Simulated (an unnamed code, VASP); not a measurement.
# BaO: VASP beside the unnamed code

Wanted: the spread between two codes on one cell, functional and k mesh. The cell is taken from a series of runs on this material, whose earlier steps may have relaxed, scaled, displaced or heated it; both programs get it as it stands.

Calculated with the unnamed code; plane waves, with VASP 6.6.1 beside it; PBE, spin-orbit coupling.

**1. Set-up**

It takes space group Fm-3m (No. 225, cubic). Conventional cell: a = 5.574 Å, b = 5.574 Å, c = 5.574 Å, α = 90.00°, β = 90.00°, γ = 90.00°. Nearest to Ba lie 6 O at 2.79 Å. Nearest to O lie 6 Ba at 2.79 Å. Farther neighbours and most contacts between anions are not listed.

Coordinates:

```
Ba O
1.0
     0.00000    2.78701    2.78701
     2.78701    0.00000    2.78701
     2.78701    2.78701    0.00000
Ba O
1 1
Direct
  0.00000 0.00000 0.00000
  0.50000 0.50000 0.50000
```

**2. VASP: relaxation of cell and atoms, PBE, spin-orbit coupling**

The relaxed volume is the usual yardstick between codes: in a stiff, nearly cubic crystal its relative difference is about their pressure difference at one cell divided by the bulk modulus.

Lines of VASP's logs that name or quote its potential files are left out.

Contents of INCAR:

```
SYSTEM = BaO
PREC = Accurate ; ENCUT = 600
EDIFF = 1E-6 ; ISMEAR = 0
SIGMA = 0.01 ; LREAL = .False.
LASPH = .True. ; NELM = 150
ALGO = Normal ; ISIF = 3
LWAVE = .False. ; LCHARG = .False.
MAGMOM = 0 0 0 0 0 0 ; LORBIT = 11
LSORBIT = .True. ; GGA_COMPAT = .False.
LORBMOM = .True. ; GGA = PE
IBRION = 2 ; NSW = 80
EDIFFG = -0.001
```

Contents of POSCAR:

```
BaO
1.0
    0.0000000000      2.7870147576      2.7870147576
    2.7870147576      0.0000000000      2.7870147576
    2.7870147576      2.7870147576      0.0000000000
Ba O
1 1
Direct
    0.0000000000      0.0000000000      0.0000000000
    0.5000000000      0.5000000000      0.5000000000
```

Contents of KPOINTS:

```
regular mesh
0
Gamma
  8 8 8
  0 0 0
```

The projector-augmented-wave data sets are Ba_sv and O (PBE family, release 64).

Run with:

```sh
mpirun -np 1 vasp_ncl > vasp.out
```

Numbers of over 12 decimals in the logs are rounded to 6 here.

Log:

```text
[banner, memory and clock lines left out]
POSCAR found type information on POSCAR BaO
 POSCAR found :  2 types and       2 ions
 LDA part: xc-table for (Slater+PW92), standard interpolation
 POSCAR, INCAR and KPOINTS ok, starting setup
 FFT: planning ... GRIDC
 FFT: planning ... GRID_SOFT
 FFT: planning ... GRID
 WAVECAR not read
 entering main loop
N       E                     dE             d eps       ncg     rms          rms(c)
DAV:   1     0.110515841674E+03    0.11052E+03   -0.85063E+03  1392   0.138E+03
DAV:   2    -0.812864722458E+01   -0.11864E+03   -0.10939E+03  2088   0.265E+02
DAV:   3    -0.144528762620E+02   -0.63242E+01   -0.62660E+01  1864   0.642E+01
DAV:   4    -0.146137734808E+02   -0.16090E+00   -0.16086E+00  1880   0.861E+00
DAV:   5    -0.146148537945E+02   -0.10803E-02   -0.10803E-02  1816   0.726E-01    0.948E+00
DAV:   6    -0.121818767249E+02    0.24330E+01   -0.13185E+01  1632   0.273E+01    0.634E+00
DAV:   7    -0.120140749569E+02    0.16780E+00   -0.12896E+00  1608   0.892E+00    0.213E+00
DAV:   8    -0.119956377820E+02    0.18437E-01   -0.12067E-01  1616   0.372E+00    0.585E-01
DAV:   9    -0.120004237171E+02   -0.47859E-02   -0.11158E-02  1864   0.927E-01    0.188E-01
DAV:  10    -0.120017931837E+02   -0.13695E-02   -0.20528E-03  1616   0.431E-01    0.845E-02
DAV:  11    -0.120017515696E+02    0.41614E-04   -0.24200E-04  1800   0.137E-01    0.249E-02
DAV:  12    -0.120017612776E+02   -0.97080E-05   -0.13312E-04  1728   0.905E-02    0.170E-02
DAV:  13    -0.120017615845E+02   -0.30687E-06   -0.26221E-05  1552   0.456E-02    0.570E-03
DAV:  14    -0.120017622153E+02   -0.63085E-06   -0.10007E-06  1376   0.793E-03
   1 F= -.12001762E+02 E0= -.12001762E+02  d E =-.120018E+02  mag=    -0.0000     0.0000    -0.0000
[...]
2 F= -.12005242E+02 E0= -.12005242E+02  d E =-.348026E-02  mag=     0.0000    -0.0000    -0.0000
[...]
3 F= -.12005819E+02 E0= -.12005819E+02  d E =-.405682E-02  mag=     0.0000    -0.0000    -0.0000
[...]
4 F= -.12005817E+02 E0= -.12005817E+02  d E =-.405524E-02  mag=     0.0000    -0.0000     0.0000
       N       E                     dE             d eps       ncg     rms          rms(c)
DAV:   1    -0.120058371844E+02   -0.18810E-04   -0.43038E-04  1504   0.194E-01    0.310E-02
DAV:   2    -0.120058228748E+02    0.14310E-04   -0.75552E-05  1480   0.691E-02    0.104E-02
DAV:   3    -0.120058189554E+02    0.39194E-05   -0.96824E-06  1656   0.279E-02    0.538E-03
DAV:   4    -0.120058179873E+02    0.96813E-06   -0.52747E-06  1784   0.172E-02
   5 F= -.12005818E+02 E0= -.12005818E+02  d E =-.528999E-06  mag=    -0.0000     0.0000    -0.0000
[... lines that VASP prints between these steps are left out, but for these:]
 ZBRENT: interpolating
 ZBRENT: accuracy reached
 reached required accuracy - stopping structural energy minimisation
```

Hardware: 1 MPI rank of an x86-64 processor (model not recorded), shared host.

Parts of OUTCAR (step 2):

```text
 ion  position               nearest neighbor table
   1  0.000  0.000  0.000-   2 2.79   2 2.79   2 2.79   2 2.79   2 2.79   2 2.79
   2  0.500  0.500  0.500-   1 2.79   1 2.79   1 2.79   1 2.79   1 2.79   1 2.79

The overall configuration has the point symmetry O_h .

----------------------------------------------------------------------------------------

  volume of cell :      43.2960

  direct lattice vectors                    reciprocal lattice vectors
     0.000000000  2.787014758  2.787014758    -0.179403427  0.179403427  0.179403427
     2.787014758  0.000000000  2.787014758     0.179403427 -0.179403427  0.179403427
     2.787014758  2.787014758  0.000000000     0.179403427  0.179403427 -0.179403427

 Following reciprocal coordinates:
            Coordinates               Weight
  0.000000  0.000000  0.000000      1.000000
  0.125000  0.000000  0.000000      8.000000
  0.250000  0.000000  0.000000      8.000000
  0.375000  0.000000  0.000000      8.000000
  0.500000  0.000000  0.000000      4.000000
  0.125000  0.125000  0.000000      6.000000
  0.250000  0.125000  0.000000     24.000000
  0.375000  0.125000  0.000000     24.000000
  0.500000  0.125000  0.000000     24.000000
 -0.375000  0.125000  0.000000     24.000000
 -0.250000  0.125000  0.000000     24.000000
 -0.125000  0.125000  0.000000     12.000000
  0.250000  0.250000  0.000000      6.000000
  0.375000  0.250000  0.000000     24.000000
  0.500000  0.250000  0.000000     24.000000
 -0.375000  0.250000  0.000000     24.000000
[...]
2     -24.0378      1.00000
      3     -13.4284      1.00000
      4     -13.4284      1.00000
      5     -10.9943      1.00000
      6     -10.9943      1.00000
      7      -9.3313      1.00000
      8      -9.3313      1.00000
      9      -8.8199      1.00000
     10      -8.8199      1.00000
     11       1.3748      1.00000
     12       1.3748      1.00000
     13       1.5831      1.00000
     14       1.5831      1.00000
     15       1.6677      1.00000
     16       1.6677      1.00000
     17       3.7045      0.00000
     18       3.7045      0.00000
     19       7.4210      0.00000
     20       7.4210      0.00000
     21      10.3072      0.00000
     22      10.3072      0.00000
     23      10.7442      0.00000
     24      10.7442      0.00000

 k-point    22 :       0.3750    0.2500    0.1250
  band No.  band energies     occupation
      1     -24.1520      1.00000
      2     -24.1520      1.00000
      3     -13.6532      1.00000
      4     -13.6532      1.00000
      5     -10.4366      1.00000
      6     -10.4366      1.00000
      7      -8.6081      1.00000
      8      -8.6081      1.00000
      9      -8.4554      1.00000
     10      -8.4554      1.00000
     11       0.2998      1.00000
     12       0.2998      1.00000
     13       0.7491      1.00000
     14       0.7491      1.00000
     15       1.2954      1.00000
     16       1.2954      1.00000
     17       5.2882      0.00000
     18       5.2882      0.00000
     19       7.1289      0.00000
     20       7.1289      0.00000
     21       8.1506      0.00000
     22       8.1506      0.00000
     23       8.4663      0.00000
     24       8.4663      0.00000

 k-point    23 :       0.5000    0.2500    0.1250
  band No.  band energies     occupation
      1     -24.0908      1.00000
      2     -24.0908      1.00000
      3     -13.7521      1.00000
      4     -13.7521      1.00000
      5     -10.5290      1.00000
      6     -10.5290      1.00000
      7      -8.8050      1.00000
      8      -8.8050      1.00000
      9      -8.5156      1.00000
     10      -8.5156      1.00000
     11       0.3027      1.00000
     12       0.3027      1.00000
     13       0.5649      1.00000
     14       0.5649      1.00000
     15       1.1350      1.00000
     16       1.1350      1.00000
     17       5.7609      0.00000
     18       5.7609      0.00000
     19       7.4834      0.00000
     20       7.4834      0.00000
     21       8.7725      0.00000
     22       8.7725      0.00000
     23       8.9912      0.00000
     24       8.9912      0.00000

 k-point    24 :      -0.3750    0.2500    0.1250
  band No.  band energies     occupation
      1     -24.0651      1.00000
      2     -24.0651      1.00000
      3     -13.7938      1.00000
      4     -13.7938      1.00000
      5     -10.5677      1.00000
      6     -10.5677      1.00000
      7      -8.8865      1.00000
      8      -8.8865      1.00000
      9      -8.5369      1.00000
     10      -8.5369      1.00000
     11       0.2185      1.00000
     12       0.2185      1.00000
     13       0.7556      1.00000
     14       0.7556      1.00000
     15       0.8709      1.00000
     16       0.8709      1.00000
     17       6.4281      0.00000
     18       6.4281      0.00000
     19       7.0185      0.00000
     20       7.0185      0.00000
     21       9.1985      0.00000
     22       9.1985      0.00000
     23       9.3471      0.00000
     24       9.3471      0.00000

 [... further k-points ...]

------------------------ aborting loop because EDIFF is reached ----------------------------------------

  FORCE on cell =-STRESS in cart. coord.  units (eV):
  Direction    XX          YY          ZZ          XY          YZ          ZX
  --------------------------------------------------------------------------------------
  augment    -2.29193    -2.29193    -2.29193    -0.00002    -0.00002    -0.00002
  -------------------------------------------------------------------------------------
  Total       -0.0005318     -0.0005318     -0.0005318      0.0000000     -0.0000000     -0.0000000
  in kB       -0.0192790     -0.0192790     -0.0192790      0.0000000     -0.0000000     -0.0000000
  external PRESSURE =      -0.0192790 kB  Pullay stress =       0.0000000 kB

 VOLUME and BASIS-vectors are now :
 -----------------------------------------------------------------------------
  energy-cutoff  :      600.00
  volume of cell :       44.20
      direct lattice vectors                 reciprocal lattice vectors
    -0.000000000  2.806218457  2.806218457    -0.178175722  0.178175722  0.178175722
     2.806218457 -0.000000000  2.806218457     0.178175722 -0.178175722  0.178175722
     2.806218457  2.806218457  0.000000000     0.178175722  0.178175722 -0.178175722

 POSITION                                       TOTAL-FORCE (eV/Angst)
 -----------------------------------------------------------------------------------
     -0.00000      2.80622      2.80622        -0.000000      0.000000      0.000000
      2.80622      2.80622      2.80622         0.000000     -0.000000     -0.000000
 -----------------------------------------------------------------------------------
    total drift:                               -0.000000     -0.000000     -0.000000

  FREE ENERGIE OF THE ION-ELECTRON SYSTEM (eV)
  ---------------------------------------------------
  free  energy   TOTEN  =       -12.0058179873 eV

  energy  without entropy=      -12.0058179873  energy(sigma->0) =      -12.00581799

 reached required accuracy - stopping structural energy minimisation

 orbital moment (x)

 # of ion     p       d       tot
 ----------------------------------------
  1         0.000   0.000   0.000
  2         0.000   0.000   0.000
 ----------------------------------------
            0.000   0.000   0.000

 orbital moment (y)

 # of ion     p       d       tot
 ----------------------------------------
  1        -0.000  -0.000  -0.000
  2         0.000   0.000   0.000
 ----------------------------------------
           -0.000  -0.000  -0.000

 orbital moment (z)

 Spin-Orbit-Coupling matrix elements

 Ion:    1  E_soc:     -0.3902759
 l=   1
     0.0000000    -0.0648629    -0.0648629
    -0.0648629     0.0000000    -0.0648629
    -0.0648629    -0.0648629     0.0000000
 l=   2
     0.0000000    -0.0000130     0.0000000    -0.0000130    -0.0001701
    -0.0000130     0.0000000    -0.0001276    -0.0000130    -0.0000425
     0.0000000    -0.0001276     0.0000000    -0.0001276     0.0000000
    -0.0000130    -0.0000130    -0.0001276     0.0000000    -0.0000425
    -0.0001701    -0.0000425     0.0000000    -0.0000425     0.0000000
 l=   3
     0.0000000     0.0000000     0.0000000     0.0000000     0.0000000     0.0000000     0.0000000
     0.0000000     0.0000000     0.0000000     0.0000000     0.0000000     0.0000000     0.0000000
     0.0000000     0.0000000     0.0000000     0.0000000     0.0000000     0.0000000     0.0000000
     0.0000000     0.0000000     0.0000000     0.0000000     0.0000000     0.0000000     0.0000000
     0.0000000     0.0000000     0.0000000     0.0000000     0.0000000     0.0000000     0.0000000
     0.0000000     0.0000000     0.0000000     0.0000000     0.0000000     0.0000000     0.0000000
     0.0000000     0.0000000     0.0000000     0.0000000     0.0000000     0.0000000     0.0000000

 Ion:    2  E_soc:     -0.0005435
 l=   1
     0.0000000    -0.0000906    -0.0000906
    -0.0000906     0.0000000    -0.0000906
    -0.0000906    -0.0000906     0.0000000
 l=   2
     0.0000000     0.0000000     0.0000000     0.0000000     0.0000000
     0.0000000     0.0000000     0.0000000     0.0000000     0.0000000
     0.0000000     0.0000000     0.0000000     0.0000000     0.0000000
     0.0000000     0.0000000     0.0000000     0.0000000     0.0000000
     0.0000000     0.0000000     0.0000000     0.0000000     0.0000000
 l=   3
     0.0000000     0.0000000     0.0000000     0.0000000     0.0000000     0.0000000     0.0000000
     0.0000000     0.0000000     0.0000000     0.0000000     0.0000000     0.0000000     0.0000000
     0.0000000     0.0000000     0.0000000     0.0000000     0.0000000     0.0000000     0.0000000
     0.0000000     0.0000000     0.0000000     0.0000000     0.0000000     0.0000000     0.0000000
     0.0000000     0.0000000     0.0000000     0.0000000     0.0000000     0.0000000     0.0000000
     0.0000000     0.0000000     0.0000000     0.0000000     0.0000000     0.0000000     0.0000000
     0.0000000     0.0000000     0.0000000     0.0000000     0.0000000     0.0000000     0.0000000

 total charge
# of ion       s       p       d       tot
------------------------------------------
    1        2.015   5.621   0.318   7.954
    2        1.555   3.367   0.000   4.921
--------------------------------------------------
tot          3.569   8.987   0.318  12.875

 magnetization (x)
# of ion       s       p       d       tot
------------------------------------------
    1        0.000   0.000  -0.000  -0.000
    2        0.000   0.000   0.000   0.000
--------------------------------------------------
tot          0.000   0.000  -0.000  -0.000

 magnetization (y)
# of ion       s       p       d       tot
------------------------------------------
    1        0.000   0.000  -0.000  -0.000
    2       -0.000  -0.000   0.000  -0.000
--------------------------------------------------
tot         -0.000  -0.000  -0.000  -0.000

 magnetization (z)
# of ion       s       p       d       tot
------------------------------------------
    1        0.000   0.000   0.000   0.000
    2        0.000   0.000   0.000   0.000
--------------------------------------------------
tot          0.000   0.000   0.000   0.000
```

[end of part 1 of 2]

[Lines on the potential files, build, host, timing and source positions are cut from VASP's logs without a mark.]

[Logs are printed without paths, hosts, clocks, repeated set-up lines and the standing remarks that a program may print on its own settings, such as how far it seeks lower states.]

[Hosts, paths, dates, database ids (printed as entryN), source tags and the programs' standing remarks are cut or masked in the printed files.]

[VASP runs that did not converge can be left out without a line of their own.]
